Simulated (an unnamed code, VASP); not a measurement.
**Cross-check of GaSb between VASP and the unnamed code**

Wanted: the spread between two codes on one cell, functional and k mesh. The cell is taken from a series of runs on this material, whose earlier steps may have relaxed, scaled, displaced or heated it; both programs get it as it stands.

Calculated with the unnamed code; plane waves, with VASP 6.6.1 beside it; LDA.

## (1) The starting structure

Symmetry: F-43m, No. 216, cubic system. The conventional cell has a = 6.129 Å, b = 6.129 Å, c = 6.129 Å, α = 90.00°, β = 90.00°, γ = 90.00°. Ga has 4 Sb at 2.65 Å nearest. Nearest to Sb lie 4 Ga at 2.65 Å. Farther neighbours are not listed.

## (2) VASP: zone-centre phonons, LDA

Second derivatives magnify differences that forces hide, and they need a tight electronic threshold.

Lines of VASP's logs that name or quote its potential files are left out.

Contents of INCAR:

```
SYSTEM = GaSb
PREC = Accurate
ENCUT = 500
EDIFF = 1E-08
NELM = 120
ISMEAR = 0
SIGMA = 0.015
LREAL = .FALSE.
ALGO = Normal
GGA = PW92
NBANDS = 15
LORBIT = 11
LWAVE = .FALSE.
LCHARG = .FALSE.
ISIF = 2
ISYM = 2
IBRION = 8
LASPH = .TRUE.
GGA_COMPAT = .FALSE.
EFERMI = MIDGAP
KPAR = 2
```

Contents of POSCAR:

```
GaSb
1.0
   -0.0005453665      3.0640888064      3.0640888064
    3.0640888064     -0.0005453665      3.0640888064
    3.0640888064      3.0640888064     -0.0005453665
Ga Sb
1 1
Direct
    0.0000315759      0.0000315759      0.0000315759
    0.7499684241      0.7499684241      0.7499684241
```

Contents of KPOINTS:

```
Points of the shifted mesh
1728
Reciprocal
 0.0416666667  0.0416666667  0.0416666667 1
 0.0416666667  0.0416666667  0.1250000000 1
 0.0416666667  0.0416666667  0.2083333333 1
 0.0416666667  0.0416666667  0.2916666667 1
 0.0416666667  0.0416666667  0.3750000000 1
 0.0416666667  0.0416666667  0.4583333333 1
 0.0416666667  0.0416666667  0.5416666667 1
 0.0416666667  0.0416666667  0.6250000000 1
 0.0416666667  0.0416666667  0.7083333333 1
 0.0416666667  0.0416666667  0.7916666667 1
 0.0416666667  0.0416666667  0.8750000000 1
 0.0416666667  0.0416666667  0.9583333333 1
 0.0416666667  0.1250000000  0.0416666667 1
 0.0416666667  0.1250000000  0.1250000000 1
 0.0416666667  0.1250000000  0.2083333333 1
 0.0416666667  0.1250000000  0.2916666667 1
 0.0416666667  0.1250000000  0.3750000000 1
 0.0416666667  0.1250000000  0.4583333333 1
 0.0416666667  0.1250000000  0.5416666667 1
 0.0416666667  0.1250000000  0.6250000000 1
 0.0416666667  0.1250000000  0.7083333333 1
 0.0416666667  0.1250000000  0.7916666667 1
 0.0416666667  0.1250000000  0.8750000000 1
 0.0416666667  0.1250000000  0.9583333333 1
 0.0416666667  0.2083333333  0.0416666667 1
 0.0416666667  0.2083333333  0.1250000000 1
 0.0416666667  0.2083333333  0.2083333333 1
 0.0416666667  0.2083333333  0.2916666667 1
 0.0416666667  0.2083333333  0.3750000000 1
 0.0416666667  0.2083333333  0.4583333333 1
 0.0416666667  0.2083333333  0.5416666667 1
 0.0416666667  0.2083333333  0.6250000000 1
 0.0416666667  0.2083333333  0.7083333333 1
 0.0416666667  0.2083333333  0.7916666667 1
 0.0416666667  0.2083333333  0.8750000000 1
 0.0416666667  0.2083333333  0.9583333333 1
 0.0416666667  0.2916666667  0.0416666667 1
 0.0416666667  0.2916666667  0.1250000000 1
 0.0416666667  0.2916666667  0.2083333333 1
 0.0416666667  0.2916666667  0.2916666667 1
 0.0416666667  0.2916666667  0.3750000000 1
 0.0416666667  0.2916666667  0.4583333333 1
 0.0416666667  0.2916666667  0.5416666667 1
 0.0416666667  0.2916666667  0.6250000000 1
 0.0416666667  0.2916666667  0.7083333333 1
 0.0416666667  0.2916666667  0.7916666667 1
 0.0416666667  0.2916666667  0.8750000000 1
 0.0416666667  0.2916666667  0.9583333333 1
 0.0416666667  0.3750000000  0.0416666667 1
 0.0416666667  0.3750000000  0.1250000000 1
 0.0416666667  0.3750000000  0.2083333333 1
 0.0416666667  0.3750000000  0.2916666667 1
 0.0416666667  0.3750000000  0.3750000000 1
 0.0416666667  0.3750000000  0.4583333333 1
 0.0416666667  0.3750000000  0.5416666667 1
 0.0416666667  0.3750000000  0.6250000000 1
 0.0416666667  0.3750000000  0.7083333333 1
 0.0416666667  0.3750000000  0.7916666667 1
 0.0416666667  0.3750000000  0.8750000000 1
 0.0416666667  0.3750000000  0.9583333333 1
 0.0416666667  0.4583333333  0.0416666667 1
 0.0416666667  0.4583333333  0.1250000000 1
 0.0416666667  0.4583333333  0.2083333333 1
 0.0416666667  0.4583333333  0.2916666667 1
 0.0416666667  0.4583333333  0.3750000000 1
 0.0416666667  0.4583333333  0.4583333333 1
 0.0416666667  0.4583333333  0.5416666667 1
 0.0416666667  0.4583333333  0.6250000000 1
 0.0416666667  0.4583333333  0.7083333333 1
 0.0416666667  0.4583333333  0.7916666667 1
 0.0416666667  0.4583333333  0.8750000000 1
 0.0416666667  0.4583333333  0.9583333333 1
 0.0416666667  0.5416666667  0.0416666667 1
 0.0416666667  0.5416666667  0.1250000000 1
 0.0416666667  0.5416666667  0.2083333333 1
 0.0416666667  0.5416666667  0.2916666667 1
 0.0416666667  0.5416666667  0.3750000000 1
 0.0416666667  0.5416666667  0.4583333333 1
 0.0416666667  0.5416666667  0.5416666667 1
 0.0416666667  0.5416666667  0.6250000000 1
 0.0416666667  0.5416666667  0.7083333333 1
 0.0416666667  0.5416666667  0.7916666667 1
 0.0416666667  0.5416666667  0.8750000000 1
 0.0416666667  0.5416666667  0.9583333333 1
 0.0416666667  0.6250000000  0.0416666667 1
 0.0416666667  0.6250000000  0.1250000000 1
 0.0416666667  0.6250000000  0.2083333333 1
 0.0416666667  0.6250000000  0.2916666667 1
 0.0416666667  0.6250000000  0.3750000000 1
 0.0416666667  0.6250000000  0.4583333333 1
 0.0416666667  0.6250000000  0.5416666667 1
 0.0416666667  0.6250000000  0.6250000000 1
 0.0416666667  0.6250000000  0.7083333333 1
 0.0416666667  0.6250000000  0.7916666667 1
 0.0416666667  0.6250000000  0.8750000000 1
 0.0416666667  0.6250000000  0.9583333333 1
 0.0416666667  0.7083333333  0.0416666667 1
 0.0416666667  0.7083333333  0.1250000000 1
 0.0416666667  0.7083333333  0.2083333333 1
 0.0416666667  0.7083333333  0.2916666667 1
 0.0416666667  0.7083333333  0.3750000000 1
 0.0416666667  0.7083333333  0.4583333333 1
 0.0416666667  0.7083333333  0.5416666667 1
 0.0416666667  0.7083333333  0.6250000000 1
 0.0416666667  0.7083333333  0.7083333333 1
 0.0416666667  0.7083333333  0.7916666667 1
 0.0416666667  0.7083333333  0.8750000000 1
 0.0416666667  0.7083333333  0.9583333333 1
 0.0416666667  0.7916666667  0.0416666667 1
 0.0416666667  0.7916666667  0.1250000000 1
 0.0416666667  0.7916666667  0.2083333333 1
 0.0416666667  0.7916666667  0.2916666667 1
[... 1390 lines left out ...]
 0.8750000000  0.4583333333  0.1250000000 1
 0.8750000000  0.4583333333  0.2083333333 1
 0.8750000000  0.4583333333  0.2916666667 1
 0.8750000000  0.4583333333  0.3750000000 1
 0.8750000000  0.4583333333  0.4583333333 1
 0.8750000000  0.4583333333  0.5416666667 1
 0.8750000000  0.4583333333  0.6250000000 1
 0.8750000000  0.4583333333  0.7083333333 1
 0.8750000000  0.4583333333  0.7916666667 1
 0.8750000000  0.4583333333  0.8750000000 1
 0.8750000000  0.4583333333  0.9583333333 1
 0.8750000000  0.5416666667  0.0416666667 1
 0.8750000000  0.5416666667  0.1250000000 1
 0.8750000000  0.5416666667  0.2083333333 1
 0.8750000000  0.5416666667  0.2916666667 1
 0.8750000000  0.5416666667  0.3750000000 1
 0.8750000000  0.5416666667  0.4583333333 1
 0.8750000000  0.5416666667  0.5416666667 1
 0.8750000000  0.5416666667  0.6250000000 1
 0.8750000000  0.5416666667  0.7083333333 1
 0.8750000000  0.5416666667  0.7916666667 1
 0.8750000000  0.5416666667  0.8750000000 1
 0.8750000000  0.5416666667  0.9583333333 1
 0.8750000000  0.6250000000  0.0416666667 1
 0.8750000000  0.6250000000  0.1250000000 1
 0.8750000000  0.6250000000  0.2083333333 1
 0.8750000000  0.6250000000  0.2916666667 1
 0.8750000000  0.6250000000  0.3750000000 1
 0.8750000000  0.6250000000  0.4583333333 1
 0.8750000000  0.6250000000  0.5416666667 1
 0.8750000000  0.6250000000  0.6250000000 1
 0.8750000000  0.6250000000  0.7083333333 1
 0.8750000000  0.6250000000  0.7916666667 1
 0.8750000000  0.6250000000  0.8750000000 1
 0.8750000000  0.6250000000  0.9583333333 1
 0.8750000000  0.7083333333  0.0416666667 1
 0.8750000000  0.7083333333  0.1250000000 1
 0.8750000000  0.7083333333  0.2083333333 1
 0.8750000000  0.7083333333  0.2916666667 1
 0.8750000000  0.7083333333  0.3750000000 1
 0.8750000000  0.7083333333  0.4583333333 1
 0.8750000000  0.7083333333  0.5416666667 1
 0.8750000000  0.7083333333  0.6250000000 1
 0.8750000000  0.7083333333  0.7083333333 1
 0.8750000000  0.7083333333  0.7916666667 1
 0.8750000000  0.7083333333  0.8750000000 1
 0.8750000000  0.7083333333  0.9583333333 1
 0.8750000000  0.7916666667  0.0416666667 1
 0.8750000000  0.7916666667  0.1250000000 1
 0.8750000000  0.7916666667  0.2083333333 1
 0.8750000000  0.7916666667  0.2916666667 1
 0.8750000000  0.7916666667  0.3750000000 1
 0.8750000000  0.7916666667  0.4583333333 1
 0.8750000000  0.7916666667  0.5416666667 1
 0.8750000000  0.7916666667  0.6250000000 1
 0.8750000000  0.7916666667  0.7083333333 1
 0.8750000000  0.7916666667  0.7916666667 1
 0.8750000000  0.7916666667  0.8750000000 1
 0.8750000000  0.7916666667  0.9583333333 1
 0.8750000000  0.8750000000  0.0416666667 1
 0.8750000000  0.8750000000  0.1250000000 1
 0.8750000000  0.8750000000  0.2083333333 1
 0.8750000000  0.8750000000  0.2916666667 1
 0.8750000000  0.8750000000  0.3750000000 1
 0.8750000000  0.8750000000  0.4583333333 1
 0.8750000000  0.8750000000  0.5416666667 1
 0.8750000000  0.8750000000  0.6250000000 1
 0.8750000000  0.8750000000  0.7083333333 1
 0.8750000000  0.8750000000  0.7916666667 1
 0.8750000000  0.8750000000  0.8750000000 1
 0.8750000000  0.8750000000  0.9583333333 1
 0.8750000000  0.9583333333  0.0416666667 1
 0.8750000000  0.9583333333  0.1250000000 1
 0.8750000000  0.9583333333  0.2083333333 1
 0.8750000000  0.9583333333  0.2916666667 1
 0.8750000000  0.9583333333  0.3750000000 1
 0.8750000000  0.9583333333  0.4583333333 1
 0.8750000000  0.9583333333  0.5416666667 1
 0.8750000000  0.9583333333  0.6250000000 1
 0.8750000000  0.9583333333  0.7083333333 1
 0.8750000000  0.9583333333  0.7916666667 1
 0.8750000000  0.9583333333  0.8750000000 1
 0.8750000000  0.9583333333  0.9583333333 1
 0.9583333333  0.0416666667  0.0416666667 1
 0.9583333333  0.0416666667  0.1250000000 1
 0.9583333333  0.0416666667  0.2083333333 1
 0.9583333333  0.0416666667  0.2916666667 1
 0.9583333333  0.0416666667  0.3750000000 1
 0.9583333333  0.0416666667  0.4583333333 1
 0.9583333333  0.0416666667  0.5416666667 1
 0.9583333333  0.0416666667  0.6250000000 1
 0.9583333333  0.0416666667  0.7083333333 1
 0.9583333333  0.0416666667  0.7916666667 1
 0.9583333333  0.0416666667  0.8750000000 1
 0.9583333333  0.0416666667  0.9583333333 1
 0.9583333333  0.1250000000  0.0416666667 1
 0.9583333333  0.1250000000  0.1250000000 1
 0.9583333333  0.1250000000  0.2083333333 1
 0.9583333333  0.1250000000  0.2916666667 1
 0.9583333333  0.1250000000  0.3750000000 1
 0.9583333333  0.1250000000  0.4583333333 1
 0.9583333333  0.1250000000  0.5416666667 1
 0.9583333333  0.1250000000  0.6250000000 1
 0.9583333333  0.1250000000  0.7083333333 1
 0.9583333333  0.1250000000  0.7916666667 1
 0.9583333333  0.1250000000  0.8750000000 1
 0.9583333333  0.1250000000  0.9583333333 1
 0.9583333333  0.2083333333  0.0416666667 1
 0.9583333333  0.2083333333  0.1250000000 1
 0.9583333333  0.2083333333  0.2083333333 1
 0.9583333333  0.2083333333  0.2916666667 1
 0.9583333333  0.2083333333  0.3750000000 1
 0.9583333333  0.2083333333  0.4583333333 1
 0.9583333333  0.2083333333  0.5416666667 1
 0.9583333333  0.2083333333  0.6250000000 1
 0.9583333333  0.2083333333  0.7083333333 1
 0.9583333333  0.2083333333  0.7916666667 1
 0.9583333333  0.2083333333  0.8750000000 1
 0.9583333333  0.2083333333  0.9583333333 1
 0.9583333333  0.2916666667  0.0416666667 1
 0.9583333333  0.2916666667  0.1250000000 1
 0.9583333333  0.2916666667  0.2083333333 1
 0.9583333333  0.2916666667  0.2916666667 1
 0.9583333333  0.2916666667  0.3750000000 1
 0.9583333333  0.2916666667  0.4583333333 1
 0.9583333333  0.2916666667  0.5416666667 1
 0.9583333333  0.2916666667  0.6250000000 1
 0.9583333333  0.2916666667  0.7083333333 1
 0.9583333333  0.2916666667  0.7916666667 1
 0.9583333333  0.2916666667  0.8750000000 1
 0.9583333333  0.2916666667  0.9583333333 1
 0.9583333333  0.3750000000  0.0416666667 1
 0.9583333333  0.3750000000  0.1250000000 1
 0.9583333333  0.3750000000  0.2083333333 1
 0.9583333333  0.3750000000  0.2916666667 1
 0.9583333333  0.3750000000  0.3750000000 1
 0.9583333333  0.3750000000  0.4583333333 1
 0.9583333333  0.3750000000  0.5416666667 1
 0.9583333333  0.3750000000  0.6250000000 1
 0.9583333333  0.3750000000  0.7083333333 1
 0.9583333333  0.3750000000  0.7916666667 1
 0.9583333333  0.3750000000  0.8750000000 1
 0.9583333333  0.3750000000  0.9583333333 1
 0.9583333333  0.4583333333  0.0416666667 1
 0.9583333333  0.4583333333  0.1250000000 1
 0.9583333333  0.4583333333  0.2083333333 1
 0.9583333333  0.4583333333  0.2916666667 1
 0.9583333333  0.4583333333  0.3750000000 1
 0.9583333333  0.4583333333  0.4583333333 1
 0.9583333333  0.4583333333  0.5416666667 1
 0.9583333333  0.4583333333  0.6250000000 1
 0.9583333333  0.4583333333  0.7083333333 1
 0.9583333333  0.4583333333  0.7916666667 1
 0.9583333333  0.4583333333  0.8750000000 1
 0.9583333333  0.4583333333  0.9583333333 1
 0.9583333333  0.5416666667  0.0416666667 1
 0.9583333333  0.5416666667  0.1250000000 1
 0.9583333333  0.5416666667  0.2083333333 1
 0.9583333333  0.5416666667  0.2916666667 1
 0.9583333333  0.5416666667  0.3750000000 1
 0.9583333333  0.5416666667  0.4583333333 1
 0.9583333333  0.5416666667  0.5416666667 1
 0.9583333333  0.5416666667  0.6250000000 1
 0.9583333333  0.5416666667  0.7083333333 1
 0.9583333333  0.5416666667  0.7916666667 1
 0.9583333333  0.5416666667  0.8750000000 1
 0.9583333333  0.5416666667  0.9583333333 1
 0.9583333333  0.6250000000  0.0416666667 1
 0.9583333333  0.6250000000  0.1250000000 1
 0.9583333333  0.6250000000  0.2083333333 1
 0.9583333333  0.6250000000  0.2916666667 1
 0.9583333333  0.6250000000  0.3750000000 1
 0.9583333333  0.6250000000  0.4583333333 1
 0.9583333333  0.6250000000  0.5416666667 1
 0.9583333333  0.6250000000  0.6250000000 1
 0.9583333333  0.6250000000  0.7083333333 1
 0.9583333333  0.6250000000  0.7916666667 1
 0.9583333333  0.6250000000  0.8750000000 1
 0.9583333333  0.6250000000  0.9583333333 1
 0.9583333333  0.7083333333  0.0416666667 1
 0.9583333333  0.7083333333  0.1250000000 1
 0.9583333333  0.7083333333  0.2083333333 1
 0.9583333333  0.7083333333  0.2916666667 1
 0.9583333333  0.7083333333  0.3750000000 1
 0.9583333333  0.7083333333  0.4583333333 1
 0.9583333333  0.7083333333  0.5416666667 1
 0.9583333333  0.7083333333  0.6250000000 1
 0.9583333333  0.7083333333  0.7083333333 1
 0.9583333333  0.7083333333  0.7916666667 1
 0.9583333333  0.7083333333  0.8750000000 1
 0.9583333333  0.7083333333  0.9583333333 1
 0.9583333333  0.7916666667  0.0416666667 1
 0.9583333333  0.7916666667  0.1250000000 1
 0.9583333333  0.7916666667  0.2083333333 1
 0.9583333333  0.7916666667  0.2916666667 1
 0.9583333333  0.7916666667  0.3750000000 1
 0.9583333333  0.7916666667  0.4583333333 1
 0.9583333333  0.7916666667  0.5416666667 1
 0.9583333333  0.7916666667  0.6250000000 1
 0.9583333333  0.7916666667  0.7083333333 1
 0.9583333333  0.7916666667  0.7916666667 1
 0.9583333333  0.7916666667  0.8750000000 1
 0.9583333333  0.7916666667  0.9583333333 1
 0.9583333333  0.8750000000  0.0416666667 1
 0.9583333333  0.8750000000  0.1250000000 1
 0.9583333333  0.8750000000  0.2083333333 1
 0.9583333333  0.8750000000  0.2916666667 1
 0.9583333333  0.8750000000  0.3750000000 1
 0.9583333333  0.8750000000  0.4583333333 1
 0.9583333333  0.8750000000  0.5416666667 1
 0.9583333333  0.8750000000  0.6250000000 1
 0.9583333333  0.8750000000  0.7083333333 1
 0.9583333333  0.8750000000  0.7916666667 1
 0.9583333333  0.8750000000  0.8750000000 1
 0.9583333333  0.8750000000  0.9583333333 1
 0.9583333333  0.9583333333  0.0416666667 1
 0.9583333333  0.9583333333  0.1250000000 1
 0.9583333333  0.9583333333  0.2083333333 1
 0.9583333333  0.9583333333  0.2916666667 1
 0.9583333333  0.9583333333  0.3750000000 1
 0.9583333333  0.9583333333  0.4583333333 1
 0.9583333333  0.9583333333  0.5416666667 1
 0.9583333333  0.9583333333  0.6250000000 1
 0.9583333333  0.9583333333  0.7083333333 1
 0.9583333333  0.9583333333  0.7916666667 1
 0.9583333333  0.9583333333  0.8750000000 1
 0.9583333333  0.9583333333  0.9583333333 1
```

PAW data sets: Ga_d and Sb (LDA family, release 64).

Launch:

```console
$ mpirun -np 2 vasp_std
```

Numbers of over 12 decimals in the logs are rounded to 6 here.

The log of the run:

```text
[banner, memory and clock lines left out]
running    2 mpi-ranks, on    1 nodes
 distrk:  each k-point on    1 cores,    2 groups
 distr:  one band on    1 cores,    1 groups

 POSCAR found type information on POSCAR GaSb
 POSCAR found :  2 types and       2 ions
|                                                                             |
|               ----> ADVICE to this user running VASP <----                  |
|                                                                             |
|     You enforced a specific xc type in the INCAR file but a different       |
|     [... a line on the potential file left out ...]
|     I HOPE YOU KNOW WHAT YOU ARE DOING!                                     |
|                                                                             |

 LDA part: xc-table for (Slater(with rela. corr.)+PW92), standard interpolation
 POSCAR, INCAR and KPOINTS ok, starting setup
 FFT: planning ... GRIDC
 FFT: planning ... GRID_SOFT
 FFT: planning ... GRID
 WAVECAR not read
 entering main loop
       N       E                     dE             d eps       ncg     rms          rms(c)
DAV:   1     0.807714323413E+02    0.80771E+02   -0.85083E+03 52456   0.143E+03
DAV:   2    -0.244098541021E+01   -0.83212E+02   -0.80390E+02 60863   0.300E+02
DAV:   3    -0.865820163661E+01   -0.62172E+01   -0.61965E+01 62305   0.679E+01
DAV:   4    -0.877089738967E+01   -0.11270E+00   -0.11268E+00 64069   0.103E+01
DAV:   5    -0.877365595621E+01   -0.27586E-02   -0.27585E-02 67162   0.142E+00    0.325E+00
DAV:   6    -0.868947404122E+01    0.84182E-01   -0.73083E-02 75977   0.431E+00    0.188E+00
DAV:   7    -0.865563745847E+01    0.33837E-01   -0.48005E-02 59477   0.174E+00    0.290E-01
DAV:   8    -0.865530371223E+01    0.33375E-03   -0.45370E-03 65920   0.826E-01    0.900E-02
DAV:   9    -0.865538617262E+01   -0.82460E-04   -0.33591E-04 61769   0.167E-01    0.368E-02
DAV:  10    -0.865537995976E+01    0.62129E-05   -0.16541E-05 67824   0.365E-02    0.129E-02
DAV:  11    -0.865538235146E+01   -0.23917E-05   -0.43376E-06 58882   0.197E-02    0.493E-03
DAV:  12    -0.865538232927E+01    0.22190E-07   -0.22004E-07 66456   0.364E-03    0.927E-04
DAV:  13    -0.865538233995E+01   -0.10673E-07   -0.18801E-08 62814   0.117E-03    0.639E-04
DAV:  14    -0.865538233999E+01   -0.40018E-10   -0.77537E-10 39605   0.381E-04
   1 F= -.86553823E+01 E0= -.86553823E+01  d E =-.167023E-56
 Linear response reoptimize wavefunctions to high precision
DAV:   1    -0.865538233996E+01    0.30013E-10   -0.34938E-10 48397   0.174E-04
 Linear response DOF=           2
 Linear response progress:
  Degree of freedom:   1/  2
       N       E                     dE             d eps       ncg     rms          rms(c)
RMM:   1    -0.168069775329E+00   -0.16807E+00    0.90751E-02 64456   0.841E+00
RMM:   2    -0.166722742435E+00    0.13470E-02   -0.27531E-02 96847   0.137E+00    0.396E-02
RMM:   3    -0.166867166469E+00   -0.14442E-03   -0.40374E-03100356   0.463E-01    0.247E-02
RMM:   4    -0.166817433440E+00    0.49733E-04   -0.19177E-03110758   0.225E-01    0.149E-02
RMM:   5    -0.166824570664E+00   -0.71372E-05   -0.78651E-05106791   0.571E-02    0.431E-03
RMM:   6    -0.166823105646E+00    0.14650E-05   -0.13978E-05108468   0.245E-02    0.756E-04
RMM:   7    -0.166814754201E+00    0.83514E-05    0.43944E-08105771   0.109E-02    0.579E-04
RMM:   8    -0.166817073546E+00   -0.23193E-05    0.17060E-06104962   0.512E-03    0.256E-04
RMM:   9    -0.166819586694E+00   -0.25131E-05    0.41760E-07108397   0.247E-03    0.548E-05
RMM:  10    -0.166819672237E+00   -0.85543E-07    0.24250E-07104697   0.118E-03    0.428E-05
RMM:  11    -0.166819899844E+00   -0.22761E-06   -0.20579E-08109995   0.594E-04    0.278E-05
RMM:  12    -0.166820103205E+00   -0.20336E-06    0.23557E-08108334   0.303E-04    0.153E-05
RMM:  13    -0.166820234214E+00   -0.13101E-06    0.10752E-07107969   0.161E-04    0.275E-06
RMM:  14    -0.166820191781E+00    0.42433E-07    0.99098E-09102575   0.914E-05    0.563E-06
RMM:  15    -0.166820226563E+00   -0.34782E-07   -0.13344E-09107578   0.555E-05    0.185E-06
RMM:  16    -0.166820239633E+00   -0.13070E-07    0.53006E-09109693   0.373E-05    0.615E-07
RMM:  17    -0.166820246165E+00   -0.65322E-08    0.78393E-10101448   0.281E-05    0.134E-07
 first order change of Fermi-energy  -0.16327E+01
 force on displaced ion       1 direction 1 :  -7.614  -0.004  -0.004
 Linear response progress:
  Degree of freedom:   2/  2
       N       E                     dE             d eps       ncg     rms          rms(c)
RMM:   1    -0.292586879698E-01   -0.29259E-01    0.43608E-03104669   0.136E+00
RMM:   2    -0.266184921464E-01    0.26402E-02   -0.35250E-03 95233   0.378E-01    0.659E-02
RMM:   3    -0.265443632105E-01    0.74129E-04   -0.21353E-04106084   0.102E-01    0.354E-02
RMM:   4    -0.265556275270E-01   -0.11264E-04   -0.42826E-05105448   0.436E-02    0.451E-03
RMM:   5    -0.265601944869E-01   -0.45670E-05   -0.59124E-06110457   0.153E-02    0.288E-03
RMM:   6    -0.265534761297E-01    0.67184E-05   -0.79676E-07105140   0.477E-03    0.720E-04
RMM:   7    -0.265525169238E-01    0.95921E-06   -0.75463E-08108487   0.149E-03    0.311E-04
RMM:   8    -0.265520556883E-01    0.46124E-06   -0.14141E-08104033   0.568E-04    0.934E-05
RMM:   9    -0.265520067971E-01    0.48891E-07   -0.25313E-09107143   0.212E-04    0.382E-05
RMM:  10    -0.265520266880E-01   -0.19891E-07   -0.82200E-10103237   0.827E-05    0.183E-06
RMM:  11    -0.265520206741E-01    0.60139E-08   -0.20755E-10107580   0.323E-05    0.365E-06
 first order change of Fermi-energy   0.16327E+01
 force on displaced ion       2 direction 1 :  -7.655  -0.004  -0.004
 Linear response finished
```

Hardware: 2 MPI ranks of Intel Xeon Platinum 8488C (Sapphire Rapids), shared host.

[end of part 1 of 2]

[Lines on the potential files, build, host, timing and source positions are cut from VASP's logs without a mark.]

[Logs are printed without paths, hosts, clocks, repeated set-up lines and the standing remarks that a program may print on its own settings, such as how far it seeks lower states.]

[Hosts, paths, dates, database ids (printed as entryN), source tags and the programs' standing remarks are cut or masked in the printed files.]

[VASP runs that did not converge can be left out without a line of their own.]
